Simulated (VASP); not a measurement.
# CdCu2GeSe4 (I-42m) in VASP: single point with PBEsol

Aim: the single point of CdCu2GeSe4 with PBEsol.

Everything below comes from runs of VASP 6.6.1. Logs are shortened: lines on timing, memory, paths and dates and some standing lists are left out, and cuts for length are marked.

## 1. The cell of the first run

Symmetry: I-42m, No. 121, tetragonal system. The conventional cell has a = 5.730 Å, b = 5.730 Å, c = 11.023 Å, α = 90.00°, β = 90.00°, γ = 90.00°. Cd (site symmetry -42m) has 4 Se at 2.64 Å within 3.5 Å. Within 3.1 Å of Cu (site symmetry -4) lie 4 Se at 2.38 Å. Within 3.2 Å of Ge (site symmetry -42m) lie 4 Se at 2.42 Å. Within 3.1 Å of Se (site symmetry m) lie 2 Cu at 2.38 Å and 1 Ge at 2.42 Å and 1 Cd at 2.64 Å.

## 2. Single point, PBEsol

INCAR

```
SYSTEM = CdCu2GeSe4
ALGO = Normal
EDIFF = 1E-6
ENCUT = 600
GGA = PS
GGA_COMPAT = .FALSE.
ISIF = 2
ISMEAR = 0
LASPH = .TRUE.
LCHARG = .FALSE.
LREAL = .FALSE.
LWAVE = .FALSE.
NBANDS = 46
NELM = 120
PREC = Accurate
SIGMA = 0.1
```

KPOINTS

```
k-points
0
G
  10 10 10
  0 0 0
```

POSCAR

```
CdCu2GeSe4
1.0
   -2.8650907279      2.8650907279      5.5112615461
    2.8650907279     -2.8650907279      5.5112615461
    2.8650907279      2.8650907279     -5.5112615461
Cd Cu Ge Se
1 2 1 4
Direct
    0.0000000000      0.0000000000      0.0000000000
    0.2500000000      0.7500000000      0.5000000000
    0.7500000000      0.2500000000      0.5000000000
    0.5000000000      0.5000000000      0.0000000000
    0.4042109195      0.4042109195      0.5343978257
    0.5957890805      0.1301869062      0.0000000000
    0.8698130938      0.8698130938      0.4656021743
    0.1301869062      0.5957890805      0.0000000000
```

Potentials or basis: VASP PAW PBE potentials, release 64 (Cd, Cu, Ge_d, Se).

Command:

```
$ cat potpaw_PBE.64/Cd/POTCAR potpaw_PBE.64/Cu/POTCAR potpaw_PBE.64/Ge_d/POTCAR potpaw_PBE.64/Se/POTCAR > POTCAR
$ mpirun -np 1 vasp_std > vasp.out
```

OUTCAR:

```text
SYSTEM = CdCu2GeSe4
   EDIFF = 1E-6
   ENCUT = 600
   GGA = PS
   ISIF = 2
   ISMEAR = 0
   LASPH = .TRUE.
   LREAL = .FALSE.
   NELM = 120
   PREC = Accurate

 ion  position               nearest neighbor table
   1  0.000  0.000  0.000-   7 2.64   5 2.64   8 2.64   6 2.64
   2  0.250  0.750  0.500-   5 2.38   6 2.38   8 2.38   7 2.38
   3  0.750  0.250  0.500-   5 2.38   8 2.38   6 2.38   7 2.38
   4  0.500  0.500  0.000-   7 2.42   6 2.42   8 2.42   5 2.42
   5  0.404  0.404  0.534-   2 2.38   3 2.38   4 2.42   1 2.64
   6  0.596  0.130  0.000-   3 2.38   2 2.38   4 2.42   1 2.64
   7  0.870  0.870  0.466-   2 2.38   3 2.38   4 2.42   1 2.64
   8  0.130  0.596  0.000-   2 2.38   3 2.38   4 2.42   1 2.64

  LATTYP: Found a body centered tetragonal cell.
 ALAT       =     5.7301814558
 C/A-ratio  =     1.9235905839

  Lattice vectors:

 A1 = (  -2.8650907279,   2.8650907279,   5.5112615461)
 A2 = (   2.8650907279,  -2.8650907279,   5.5112615461)
 A3 = (   2.8650907279,   2.8650907279,  -5.5112615461)

Analysis of symmetry for initial positions (statically):
=====================================================================
 Subroutine PRICEL returns:
 Original cell was already a primitive cell.

 Routine SETGRP: Setting up the symmetry group for a
 body centered tetragonal supercell.

 Subroutine GETGRP returns: Found  8 space group operations
 (whereof  8 operations were pure point group operations)
 out of a pool of 16 trial point group operations.

The static configuration has the point symmetry D_2d.

Analysis of symmetry for dynamics (positions and initial velocities):
=====================================================================
 Subroutine PRICEL returns:
 Original cell was already a primitive cell.

 Routine SETGRP: Setting up the symmetry group for a
 body centered tetragonal supercell.

 Subroutine GETGRP returns: Found  8 space group operations
 (whereof  8 operations were pure point group operations)
 out of a pool of 16 trial point group operations.

The dynamic configuration has the point symmetry D_2d.

 Subroutine INISYM returns: Found  8 space group operations
 (whereof  8 operations are pure point group operations),
 and found     1 'primitive' translations

----------------------------------------------------------------------------------------

                                     Primitive cell

  volume of cell :     180.9622

  direct lattice vectors                    reciprocal lattice vectors
    -2.865090728  2.865090728  5.511261546     0.000000000  0.174514543  0.090723330
     2.865090728 -2.865090728  5.511261546     0.174514543  0.000000000  0.090723330
     2.865090728  2.865090728 -5.511261546     0.174514543  0.174514543  0.000000000

  length of vectors
     6.840430804  6.840430804  6.840430804     0.196687693  0.196687693  0.246800834

  position of ions in fractional coordinates (direct lattice)
     0.000000000  0.000000000  0.000000000
     0.250000000  0.750000000  0.500000000
     0.750000000  0.250000000  0.500000000
     0.500000000  0.500000000  0.000000000
     0.404210920  0.404210920  0.534397826
     0.595789080  0.130186906  0.000000000
     0.869813094  0.869813094  0.465602174
     0.130186906  0.595789080  0.000000000

  ion indices of the primitive-cell ions
   primitive index   ion index
                 1           1
                 2           2
                 3           3
                 4           4
                 5           5
                 6           6
                 7           7
                 8           8

----------------------------------------------------------------------------------------

 KPOINTS: k-points

Automatic generation of k-mesh.
 Grid dimensions read from file:
 generate k-points for:   10   10   10

 Generating k-lattice:

  Cartesian coordinates                     Fractional coordinates (reciprocal lattice)
     0.000000000  0.017451454  0.009072333     0.100000000  0.000000000 -0.000000000
     0.017451454  0.000000000  0.009072333     0.000000000  0.100000000 -0.000000000
     0.017451454  0.017451454  0.000000000     0.000000000  0.000000000  0.100000000

  Length of vectors
     0.019668769  0.019668769  0.024680083

  Shift w.r.t. Gamma in fractional coordinates (k-lattice)
     0.000000000  0.000000000  0.000000000

 Subroutine IBZKPT returns following result:
 ===========================================

 Found    102 irreducible k-points:

 Following reciprocal coordinates:
            Coordinates               Weight
  0.000000  0.000000  0.000000      1.000000
  0.100000  0.000000  0.000000      8.000000
  0.200000  0.000000  0.000000      8.000000
  0.300000 -0.000000  0.000000      8.000000
  0.400000 -0.000000  0.000000      8.000000
  0.500000 -0.000000  0.000000      4.000000
[... 16 lines left out ...]
  0.300000  0.300000  0.000000      8.000000
  0.400000  0.300000  0.000000     16.000000
 [... further k-points ...]
   k-points           NKPTS =    102   k-points in BZ     NKDIM =    102   number of bands    NBANDS=     46
   number of dos      NEDOS =    301   number of ions     NIONS =      8
   total plane-waves  NPLWV = 175616
   dimension x,y,z NGX =    56 NGY =   56 NGZ =   56
   dimension x,y,z NGXF=   112 NGYF=  112 NGZF=  112
   ions per type =               1   2   1   4
   NGX,Y,Z   is equivalent  to a cutoff of  13.61, 13.61, 13.61 a.u.
   NGXF,Y,Z  is equivalent  to a cutoff of  27.22, 27.22, 27.22 a.u.
 SYSTEM =  CdCu2GeSe4
   PREC   = accura    normal or accurate (medium, high low for compatibility)
   ISTART =      0    job   : 0-new  1-cont  2-samecut
   ICHARG =      2    charge: 1-file 2-atom 10-const
   ISPIN  =      1    spin polarized calculation?
   LNONCOLLINEAR =      F non collinear calculations
   LSORBIT =      F    spin-orbit coupling
   LASPH  =      T    aspherical Exc in radial PAW
   ENCUT  =  600.0 eV  44.10 Ry    6.64 a.u.  13.66 13.66 13.66*2*pi/ulx,y,z
   NELM   =    120;   NELMIN=  2; NELMDL= -5     # of ELM steps
   EDIFF  = 0.1E-05   stopping-criterion for ELM
   LREAL  =      F    real-space projection
   EDIFFG = 0.1E-04   stopping-criterion for IOM
   NSW    =      0    number of steps for IOM
   IBRION =     -1    ionic relax: 0-MD 1-quasi-New 2-CG
   NFREE  =      0    steps in history (QN), initial steepest desc. (CG)
   ISIF   =      2    stress and relaxation
   ISYM   =      2    0-nonsym 1-usesym 2-fastsym
   POTIM  = 0.5000    time-step for ionic-motion
   TEBEG  =    0.0;   TEEND  =   0.0 temperature during run
   PSTRESS=    0.0 pullay stress
   NELECT =      72.0000    total number of electrons
   NUPDOWN=      -1.0000    fix difference up-down
   EMIN   =  10.00;   EMAX   =-10.00  energy-range for DOS
   EFERMI =   0.00;   METHOD = LEGACY
   ISMEAR =     0;   SIGMA  =   0.10  broadening in eV -4-tet -1-fermi 0-gaus
   EFERMI_NEDOS =   21; number of points for ismear=-14 and -15
   IALGO  =     38    algorithm
   IMIX   =      4    mixing-type and parameters
     AMIX     =   0.40;   BMIX     =  1.00
     AMIX_MAG =   1.60;   BMIX_MAG =  1.00
  volume/ion in A,a.u.               =      22.62       152.65
  Fermi-wavevector in a.u.,A,eV,Ry     =   1.204083  2.275387 19.725941  1.449816
  Thomas-Fermi vector in A             =   2.339818
   LORBIT       =      0    0 simple, 1 ext, 2 COOP (PROOUT), +10 PAW based schemes
   GGA     = PS    functional components
   LHFCALC =     F    Hartree Fock is set to
   AEXX    =    0.0000 exact exchange contribution
   IVDW    =     0    specifies the selected vdW correction
   LEPSILON=     F    determine dielectric tensor
   LRPA    =     F    only Hartree local field effects (RPA)
 non-spin polarized calculation
 Gauss-broadening in eV      SIGMA  =   0.10
  energy-cutoff  :      600.00
  volume of cell :      180.96
 maximum number of plane-waves:      6078
   NGX = 27   NGY = 27   NGZ = 27

 number of electron      71.9999991 magnetization

 Free energy of the ion-electron system (eV)
  ---------------------------------------------------
  ext. energy  EPLUGINS =         0.00000000
  ---------------------------------------------------
  free energy    TOTEN  =       -32.69996939 eV

  energy without entropy =      -32.69966546  energy(sigma->0) =      -32.69981742

 E-fermi :   3.5845     XC(G=0):  -9.7810

 val. band max:        3.5073877872   @ k =   0.0000   0.0000   0.0000
 cond. band min:       3.7856025055   @ k =   0.5000   0.5000   0.0000
 fundamental gap:      0.2782147182
 Fermi energy:         3.5845100319

 k-point     1 :       0.0000    0.0000    0.0000
  band No.  band energies     occupation
      1     -21.9041      2.00000
      2     -21.9041      2.00000
      3     -21.8976      2.00000
      4     -21.8744      2.00000
      5     -21.8730      2.00000
      6     -11.1473      2.00000
[... 38 lines left out ...]
     45       8.3112      0.00000
     46      10.2337      0.00000

 k-point     2 :       0.1000    0.0000    0.0000
  band No.  band energies     occupation
      1     -21.9041      2.00000
      2     -21.9041      2.00000
      3     -21.8976      2.00000
      4     -21.8744      2.00000
      5     -21.8730      2.00000
      6     -11.1205      2.00000
[... 38 lines left out ...]
     45       8.3335      0.00000
     46       9.7841      0.00000

 k-point     3 :       0.2000    0.0000    0.0000
  band No.  band energies     occupation
      1     -21.9041      2.00000
      2     -21.9041      2.00000
      3     -21.8976      2.00000
      4     -21.8744      2.00000
      5     -21.8730      2.00000
      6     -11.0435      2.00000
[... 1018 lines left out ...]
     45       9.0806      0.00000
     46       9.1654      0.00000

 k-point    24 :       0.4000    0.3000    0.0000
  band No.  band energies     occupation
      1     -21.9042      2.00000
      2     -21.9041      2.00000
      3     -21.8976      2.00000
      4     -21.8743      2.00000
      5     -21.8730      2.00000
      6     -10.6543      2.00000
[... 38 lines left out ...]
     45       8.9120      0.00000
     46       9.1851      0.00000

 [... further k-points ...]

------------------------ aborting loop because EDIFF is reached ----------------------------------------

  FORCE on cell =-STRESS in cart. coord.  units (eV):
  Direction    XX          YY          ZZ          XY          YZ          ZX
  --------------------------------------------------------------------------------------
  -------------------------------------------------------------------------------------
  Total        0.2875452      0.2875452      0.2518053      0.0000000      0.0000000      0.0000000
  in kB        2.5458269      2.5458269      2.2293980      0.0000000      0.0000000      0.0000000
  external PRESSURE =       2.4403506 kB  Pullay stress =       0.0000000 kB

 VOLUME and BASIS-vectors are now :
 -----------------------------------------------------------------------------
  energy-cutoff  :      600.00
  volume of cell :      180.96
      direct lattice vectors                 reciprocal lattice vectors
    -2.865090728  2.865090728  5.511261546     0.000000000  0.174514543  0.090723330
     2.865090728 -2.865090728  5.511261546     0.174514543  0.000000000  0.090723330
     2.865090728  2.865090728 -5.511261546     0.174514543  0.174514543  0.000000000

 POSITION                                       TOTAL-FORCE (eV/Angst)
 -----------------------------------------------------------------------------------
      0.00000      0.00000      0.00000         0.000000     -0.000000     -0.000000
      2.86509      0.00000      2.75563         0.000000     -0.000000     -0.000000
      0.00000      2.86509      2.75563         0.000000     -0.000000     -0.000000
      0.00000      0.00000      5.51126         0.000000     -0.000000     -0.000000
      1.53110      1.53110      1.51022         0.019274      0.019274     -0.003442
     -1.33399      1.33399      4.00104         0.019274     -0.019274      0.003442
      1.33399      1.33399      7.02148        -0.019274     -0.019274     -0.003442
      1.33399     -1.33399      4.00104        -0.019274      0.019274      0.003442
 -----------------------------------------------------------------------------------
    total drift:                               -0.000003     -0.000003     -0.000003

  FREE ENERGIE OF THE ION-ELECTRON SYSTEM (eV)
  ---------------------------------------------------
  free  energy   TOTEN  =       -32.6999693913 eV

  energy  without entropy=      -32.6996654578  energy(sigma->0) =      -32.69981742
```

It took 50 min on 1 thread of Intel Xeon 8259CL, shared host; peak memory 1.2 GiB.

What came out:

```yaml
Free_energy: -32.7000 eV
Pressure: 0.2 GPa
Largest_force: 0.027 eV/Å
```

Forces on the atoms (eV/Å):
```
Cd   0.000  0.000  0.000
Cu   0.000  0.000  0.000
Cu   0.000  0.000  0.000
Ge   0.000  0.000  0.000
Se   0.019  0.019 -0.003
Se   0.019 -0.019  0.003
Se  -0.019 -0.019 -0.003
Se  -0.019  0.019  0.003
```

Levels at points of the mesh, in eV from the Fermi level:
| k point | band 33 | band 34 | band 35 | band 36 | band 37 | band 38 | band 39 | band 40 |
| --- | --- | --- | --- | --- | --- | --- | --- | --- |
| (0.00, 0.00, 0.00) | -1.84 | -0.29 | -0.09 | -0.09 | -0.08 | 1.62 | 2.75 | 2.85 |
| (0.50, 0.00, 0.00) | -1.53 | -1.27 | -0.95 | -0.89 | 1.30 | 2.68 | 2.91 | 3.30 |
| (0.50, 0.50, 0.00) | -1.31 | -0.72 | -0.55 | -0.42 | 0.20 | 1.94 | 2.16 | 3.64 |
| (0.50, 0.50, 0.50) | -1.63 | -1.44 | -0.87 | -0.87 | 1.12 | 1.82 | 1.82 | 2.09 |

Caveat: the PAW data sets were made with another functional, which shifts forces and pressure a little.
